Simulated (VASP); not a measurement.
# SiOs (Pm-3m) in VASP: further runs

One crystal, SiOs, is run at these levels: PBE, LDA+U; tasks: single point.

Program: VASP 6.6.1. These are calculated values, not measurements. Logs are shortened: lines on timing, memory, paths and dates and some standing lists are left out, and cuts for length are marked.

### Step 1. The structure

The structure is cubic, space group Pm-3m (No. 221). Conventional cell: a = 2.938 Å, b = 2.938 Å, c = 2.938 Å, α = 90.00°, β = 90.00°, γ = 90.00°. Around Os (site symmetry m-3m) lie 8 Si at 2.54 Å. Around Si (site symmetry m-3m) lie 8 Os at 2.54 Å.

The cell comes from a database or a generator and needn't be the stable form of this composition.

### Step 2. Single point, PBE (volume scaled by 1.02)

Input file INCAR:

```
SYSTEM = SiOs
PREC = Accurate ; ENCUT = 520
EDIFF = 1E-6 ; ISMEAR = -1
SIGMA = 0.05 ; LREAL = .FALSE.
LASPH = .TRUE. ; NELM = 80
ALGO = Fast ; ISIF = 2
LWAVE = .FALSE. ; LCHARG = .FALSE.
GGA = PE ; NBANDS = 13
```

Input file KPOINTS:

```
regular mesh
0
G
  9 9 9
  0 0 0
```

Input file POSCAR:

```
SiOs
1.0
    2.9572451233      0.0000000000      0.0000000000
    0.0000000000      2.9572451233      0.0000000000
    0.0000000000      0.0000000000      2.9572451233
Os Si
1 1
Direct
    0.0000000000      0.0000000000      0.0000000000
    0.5000000000      0.5000000000      0.5000000000
```

Potentials or basis: VASP PAW PBE potentials, release 64 (Os, Si).

Started as:

```console
$ cat potpaw_PBE.64/Os/POTCAR potpaw_PBE.64/Si/POTCAR > POTCAR
$ mpirun -np 1 vasp_std > vasp.out
```

OUTCAR:

```text
SYSTEM = SiOs
   PREC = Accurate
   ENCUT = 520
   EDIFF = 1E-6
   ISMEAR = -1
   LREAL = .FALSE.
   LASPH = .TRUE.
   NELM = 80
   ISIF = 2
   GGA = PE

 ion  position               nearest neighbor table
   1  0.000  0.000  0.000-   2 2.56   2 2.56   2 2.56   2 2.56   2 2.56   2 2.56   2 2.56   2 2.56

   2  0.500  0.500  0.500-   1 2.56   1 2.56   1 2.56   1 2.56   1 2.56   1 2.56   1 2.56   1 2.56

  LATTYP: Found a simple cubic cell.
 ALAT       =     2.9572451233

  Lattice vectors:

 A1 = (   2.9572451233,   0.0000000000,   0.0000000000)
 A2 = (   0.0000000000,   2.9572451233,   0.0000000000)
 A3 = (   0.0000000000,   0.0000000000,   2.9572451233)

Analysis of symmetry for initial positions (statically):
=====================================================================
 Subroutine PRICEL returns:
 Original cell was already a primitive cell.

 Routine SETGRP: Setting up the symmetry group for a
 simple cubic supercell.

 Subroutine GETGRP returns: Found 48 space group operations
 (whereof 48 operations were pure point group operations)
 out of a pool of 48 trial point group operations.

The static configuration has the point symmetry O_h .

Analysis of symmetry for dynamics (positions and initial velocities):
=====================================================================
 Subroutine PRICEL returns:
 Original cell was already a primitive cell.

 Routine SETGRP: Setting up the symmetry group for a
 simple cubic supercell.

 Subroutine GETGRP returns: Found 48 space group operations
 (whereof 48 operations were pure point group operations)
 out of a pool of 48 trial point group operations.

The dynamic configuration has the point symmetry O_h .

 Subroutine INISYM returns: Found 48 space group operations
 (whereof 48 operations are pure point group operations),
 and found     1 'primitive' translations

----------------------------------------------------------------------------------------

                                     Primitive cell

  volume of cell :      25.8620

  direct lattice vectors                    reciprocal lattice vectors
     2.957245123  0.000000000  0.000000000     0.338152557  0.000000000  0.000000000
     0.000000000  2.957245123  0.000000000     0.000000000  0.338152557  0.000000000
     0.000000000  0.000000000  2.957245123     0.000000000  0.000000000  0.338152557

  length of vectors
     2.957245123  2.957245123  2.957245123     0.338152557  0.338152557  0.338152557

  position of ions in fractional coordinates (direct lattice)
     0.000000000  0.000000000  0.000000000
     0.500000000  0.500000000  0.500000000

  ion indices of the primitive-cell ions
   primitive index   ion index
                 1           1
                 2           2

----------------------------------------------------------------------------------------

 KPOINTS: regular mesh

Automatic generation of k-mesh.
 Grid dimensions read from file:
 generate k-points for:    9    9    9

 Generating k-lattice:

  Cartesian coordinates                     Fractional coordinates (reciprocal lattice)
     0.037572506  0.000000000  0.000000000     0.111111111  0.000000000  0.000000000
     0.000000000  0.037572506  0.000000000     0.000000000  0.111111111  0.000000000
     0.000000000  0.000000000  0.037572506     0.000000000  0.000000000  0.111111111

  Length of vectors
     0.037572506  0.037572506  0.037572506

  Shift w.r.t. Gamma in fractional coordinates (k-lattice)
     0.000000000  0.000000000  0.000000000

 Subroutine IBZKPT returns following result:
 ===========================================

 Found     35 irreducible k-points:

 Following reciprocal coordinates:
            Coordinates               Weight
  0.000000  0.000000  0.000000      1.000000
  0.111111  0.000000  0.000000      6.000000
  0.222222  0.000000  0.000000      6.000000
  0.333333  0.000000  0.000000      6.000000
  0.444444  0.000000  0.000000      6.000000
  0.111111  0.111111  0.000000     12.000000
[... 16 lines left out ...]
  0.333333  0.333333  0.111111     24.000000
  0.444444  0.333333  0.111111     48.000000
 [... further k-points ...]
   k-points           NKPTS =     35   k-points in BZ     NKDIM =     35   number of bands    NBANDS=     13
   number of dos      NEDOS =    301   number of ions     NIONS =      2
   total plane-waves  NPLWV =  13824
   dimension x,y,z NGX =    24 NGY =   24 NGZ =   24
   dimension x,y,z NGXF=    48 NGYF=   48 NGZF=   48
   ions per type =               1   1
   NGX,Y,Z   is equivalent  to a cutoff of  13.49, 13.49, 13.49 a.u.
   NGXF,Y,Z  is equivalent  to a cutoff of  26.98, 26.98, 26.98 a.u.
 SYSTEM =  SiOs
   PREC   = accura    normal or accurate (medium, high low for compatibility)
   ISTART =      0    job   : 0-new  1-cont  2-samecut
   ICHARG =      2    charge: 1-file 2-atom 10-const
   ISPIN  =      1    spin polarized calculation?
   LNONCOLLINEAR =      F non collinear calculations
   LSORBIT =      F    spin-orbit coupling
   LASPH  =      T    aspherical Exc in radial PAW
   ENCUT  =  520.0 eV  38.22 Ry    6.18 a.u.   5.50  5.50  5.50*2*pi/ulx,y,z
   NELM   =     80;   NELMIN=  2; NELMDL= -5     # of ELM steps
   EDIFF  = 0.1E-05   stopping-criterion for ELM
   LREAL  =      F    real-space projection
   EDIFFG = 0.1E-04   stopping-criterion for IOM
   NSW    =      0    number of steps for IOM
   IBRION =     -1    ionic relax: 0-MD 1-quasi-New 2-CG
   NFREE  =      0    steps in history (QN), initial steepest desc. (CG)
   ISIF   =      2    stress and relaxation
   ISYM   =      2    0-nonsym 1-usesym 2-fastsym
   POTIM  = 0.5000    time-step for ionic-motion
   TEBEG  =    0.0;   TEEND  =   0.0 temperature during run
   PSTRESS=    0.0 pullay stress
   NELECT =      12.0000    total number of electrons
   NUPDOWN=      -1.0000    fix difference up-down
   EMIN   =  10.00;   EMAX   =-10.00  energy-range for DOS
   EFERMI =   0.00;   METHOD = LEGACY
   ISMEAR =    -1;   SIGMA  =   0.05  broadening in eV -4-tet -1-fermi 0-gaus
   EFERMI_NEDOS =   21; number of points for ismear=-14 and -15
   IALGO  =     68    algorithm
   IMIX   =      4    mixing-type and parameters
     AMIX     =   0.40;   BMIX     =  1.00
     AMIX_MAG =   1.60;   BMIX_MAG =  1.00
  volume/ion in A,a.u.               =      12.93        87.26
  Fermi-wavevector in a.u.,A,eV,Ry     =   1.267403  2.395044 21.855165  1.606309
  Thomas-Fermi vector in A             =   2.400552
   LORBIT       =      0    0 simple, 1 ext, 2 COOP (PROOUT), +10 PAW based schemes
   GGA     = PE    functional components
   LHFCALC =     F    Hartree Fock is set to
   AEXX    =    0.0000 exact exchange contribution
   IVDW    =     0    specifies the selected vdW correction
   LEPSILON=     F    determine dielectric tensor
   LRPA    =     F    only Hartree local field effects (RPA)
 non-spin polarized calculation
 RMM-DIIS sequential band-by-band and
  energy-cutoff  :      520.00
  volume of cell :       25.86
 maximum number of plane-waves:       739
 NGX is ok and might be reduce to    24
   NGX = 11   NGY = 11   NGZ = 11

 number of electron      12.0000001 magnetization

 Free energy of the ion-electron system (eV)
  ---------------------------------------------------
  ext. energy  EPLUGINS =         0.00000000
  ---------------------------------------------------
  free energy    TOTEN  =       -17.33544533 eV

  energy without entropy =      -17.33100096  energy(sigma->0) =      -17.33322315

 E-fermi :  11.2426     XC(G=0): -13.0956

 val. band max:       10.9206751445   @ k =   0.4444   0.3333   0.3333
 cond. band min:      11.2514106697   @ k =   0.4444   0.4444   0.3333
 fundamental gap:      0.3307355251
 Fermi energy:        11.2425992182

 k-point     1 :       0.0000    0.0000    0.0000
  band No.  band energies     occupation
      1      -2.9152      2.00000
      2       5.5833      2.00000
      3       5.5833      2.00000
      4      10.4830      2.00000
      5      10.4830      2.00000
      6      10.4830      2.00000
      7      13.2245      0.00000
      8      13.2245      0.00000
      9      13.2245      0.00000
     10      20.1247      0.00000
     11      20.9027      0.00000
     12      20.9027      0.00000
     13      29.6323      0.00000

 k-point     2 :       0.1111    0.0000    0.0000
  band No.  band energies     occupation
      1      -2.6641      2.00000
      2       5.5902      2.00000
      3       5.6873      2.00000
      4       9.8528      2.00000
      5       9.8528      2.00000
      6      10.5301      2.00000
      7      12.4280      0.00000
      8      14.0180      0.00000
      9      14.0180      0.00000
     10      20.1629      0.00000
     11      20.5303      0.00000
     12      21.9756      0.00000
     13      28.1062      0.00000

 k-point     3 :       0.2222    0.0000    0.0000
  band No.  band energies     occupation
      1      -1.9338      2.00000
      2       5.2616      2.00000
      3       5.9690      2.00000
      4       8.8482      2.00000
      5       8.8482      2.00000
      6      10.6523      1.99999
      7      11.4960      0.01252
      8      15.5347      0.00000
      9      15.5347      0.00000
     10      18.6405      0.00000
     11      20.7712      0.00000
     12      24.8419      0.00000
     13      25.6827      0.00000
[... 305 lines left out ...]
 k-point    23 :       0.3333    0.3333    0.1111
  band No.  band energies     occupation
      1       0.8002      2.00000
      2       4.5264      2.00000
      3       5.9656      2.00000
      4       7.5556      2.00000
      5       8.4796      2.00000
      6       9.0606      2.00000
      7      12.8218      0.00000
      8      14.0027      0.00000
      9      16.4881      0.00000
     10      17.8533      0.00000
     11      22.0677      0.00000
     12      22.8611      0.00000
     13      24.3845      0.00000

 k-point    24 :       0.4444    0.3333    0.1111
  band No.  band energies     occupation
      1       1.3476      2.00000
      2       4.2372      2.00000
      3       5.9443      2.00000
      4       7.3256      2.00000
      5       8.9029      2.00000
      6       9.1155      2.00000
      7      12.6281      0.00000
      8      14.2025      0.00000
      9      15.5931      0.00000
     10      17.7382      0.00000
     11      21.6117      0.00000
     12      22.8261      0.00000
     13      24.9030      0.00000

 [... further k-points ...]

------------------------ aborting loop because EDIFF is reached ----------------------------------------

  FORCE on cell =-STRESS in cart. coord.  units (eV):
  Direction    XX          YY          ZZ          XY          YZ          ZX
  --------------------------------------------------------------------------------------
  -------------------------------------------------------------------------------------
  Total        0.1570041      0.1570041      0.1570041      0.0000000      0.0000000     -0.0000000
  in kB        9.7265685      9.7265685      9.7265685      0.0000000      0.0000000     -0.0000000
  external PRESSURE =       9.7265685 kB  Pullay stress =       0.0000000 kB

 VOLUME and BASIS-vectors are now :
 -----------------------------------------------------------------------------
  energy-cutoff  :      520.00
  volume of cell :       25.86
      direct lattice vectors                 reciprocal lattice vectors
     2.957245123  0.000000000  0.000000000     0.338152557  0.000000000  0.000000000
     0.000000000  2.957245123  0.000000000     0.000000000  0.338152557  0.000000000
     0.000000000  0.000000000  2.957245123     0.000000000  0.000000000  0.338152557

 POSITION                                       TOTAL-FORCE (eV/Angst)
 -----------------------------------------------------------------------------------
      0.00000      0.00000      0.00000         0.000000      0.000000      0.000000
      1.47862      1.47862      1.47862         0.000000      0.000000      0.000000
 -----------------------------------------------------------------------------------
    total drift:                               -0.000000      0.000000      0.000000

  FREE ENERGIE OF THE ION-ELECTRON SYSTEM (eV)
  ---------------------------------------------------
  free  energy   TOTEN  =       -17.3354453346 eV

  energy  without entropy=      -17.3310009611  energy(sigma->0) =      -17.33322315
```

Wall time 8.9 s (1 thread of Intel Xeon Platinum 8375C at 2.90GHz (Ice Lake), shared host); peak memory 0.14 GiB.

Results:

```
Free energy            : -17.3354 eV
Pressure               : 1.0 GPa
Band gap on the k mesh : none (metal or under the smearing width)
```

### Step 3. Single point, PBE (volume scaled by 0.98)

Input file INCAR:

```
SYSTEM = SiOs
ALGO     = Normal         ! electronic algorithm
EDIFF    = 1E-6           ! SCF threshold, eV
ENCUT    = 520            ! plane-wave cutoff, eV
GGA      = PE             ! functional
ISIF     = 2              ! what is computed and relaxed
ISMEAR   = -1             ! smearing method
LASPH    = .TRUE.         ! aspherical terms in the spheres
LCHARG   = .FALSE.        ! write CHGCAR
LREAL    = .FALSE.        ! projectors in reciprocal space
LWAVE    = .FALSE.        ! write WAVECAR
NBANDS   = 13             ! bands
NELM     = 80             ! most SCF steps
PREC     = Accurate       ! precision mode
SIGMA    = 0.05           ! smearing width, eV
```

Input file KPOINTS:

```
k-points
0
G
  9 9 9
  0 0 0
```

Input file POSCAR:

```
SiOs
1.0
    2.9180717012      0.0000000000      0.0000000000
    0.0000000000      2.9180717012      0.0000000000
    0.0000000000      0.0000000000      2.9180717012
Os Si
1 1
Direct
    0.0000000000      0.0000000000      0.0000000000
    0.5000000000      0.5000000000      0.5000000000
```

Potentials or basis: VASP PAW PBE potentials, release 64 (Os, Si).

Started as:

```console
$ cat potpaw_PBE.64/Os/POTCAR potpaw_PBE.64/Si/POTCAR > POTCAR
$ mpirun -np 1 vasp_std > vasp.out
```

Wall time 9.3 s (1 thread of Intel Xeon Platinum 8375C at 2.90GHz (Ice Lake), shared host); peak memory 0.14 GiB.

It converged, with:

| Quantity | Value |
| --- | --- |
| Free energy | -17.2885 eV |
| Pressure | 14.2 GPa |
| Band gap on the k mesh | none (metal or under the smearing width) |

Levels at points of the mesh, in eV from the Fermi level:
```tsv
k point	band 4	band 5	band 6	band 7	band 8	band 9
(0.00, 0.00, 0.00)	-0.78	-0.78	-0.78	2.05	2.05	2.05
```

### Step 4. Single point, PBE

Input file INCAR:

```
PREC = Accurate
ENCUT = 520
EDIFF = 1E-6
ISMEAR = -1
SIGMA = 0.03
LREAL = False
LASPH = True
NELM = 80
ALGO = Normal
ISIF = 2
LWAVE = False
LCHARG = False
GGA = PE
NBANDS = 13
```

Input file KPOINTS:

```
regular mesh
0
Gamma
  4 4 4
```

Input file POSCAR:

```
SiOs
1.0
    2.9377890000      0.0000000000      0.0000000000
    0.0000000000      2.9377890000      0.0000000000
    0.0000000000      0.0000000000      2.9377890000
Os Si
1 1
Direct
    0.0000000000      0.0000000000      0.0000000000
    0.5000000000      0.5000000000      0.5000000000
```

Started as:

```console
$ cat potpaw_PBE.64/Os/POTCAR potpaw_PBE.64/Si/POTCAR > POTCAR
$ mpirun -np 1 vasp_std > vasp.out
```

It took 4.4 s on 1 thread of Intel Xeon 6975P-C (Granite Rapids), shared host; peak memory 0.13 GiB.

Results (log left out):

```yaml
Free_energy: -17.1549 eV
Pressure: 9.6 GPa
Band_gap_on_the_k_mesh: none (metal or under the smearing width)
```

Levels at points of the mesh, in eV from the Fermi level:
```csv
k point,band 3,band 4,band 5,band 6,band 7,band 8,band 9,band 10
"(0.00, 0.00, 0.00)",-5.72,-0.67,-0.67,-0.67,2.18,2.18,2.18,9.34
"(0.50, 0.00, 0.00)",-4.65,-3.63,-3.63,-0.23,1.55,5.08,8.90,8.90
"(0.50, 0.50, 0.00)",-4.69,-4.69,-2.63,-2.63,1.34,3.61,3.96,5.57
"(0.50, 0.50, 0.50)",-7.68,-3.57,1.49,1.49,2.15,2.15,2.15,7.59
```

Caveat: the k mesh is coarse (spacing up to 0.53 Å⁻¹), so the values aren't converged.

(Part 1 of 2 ends here.)
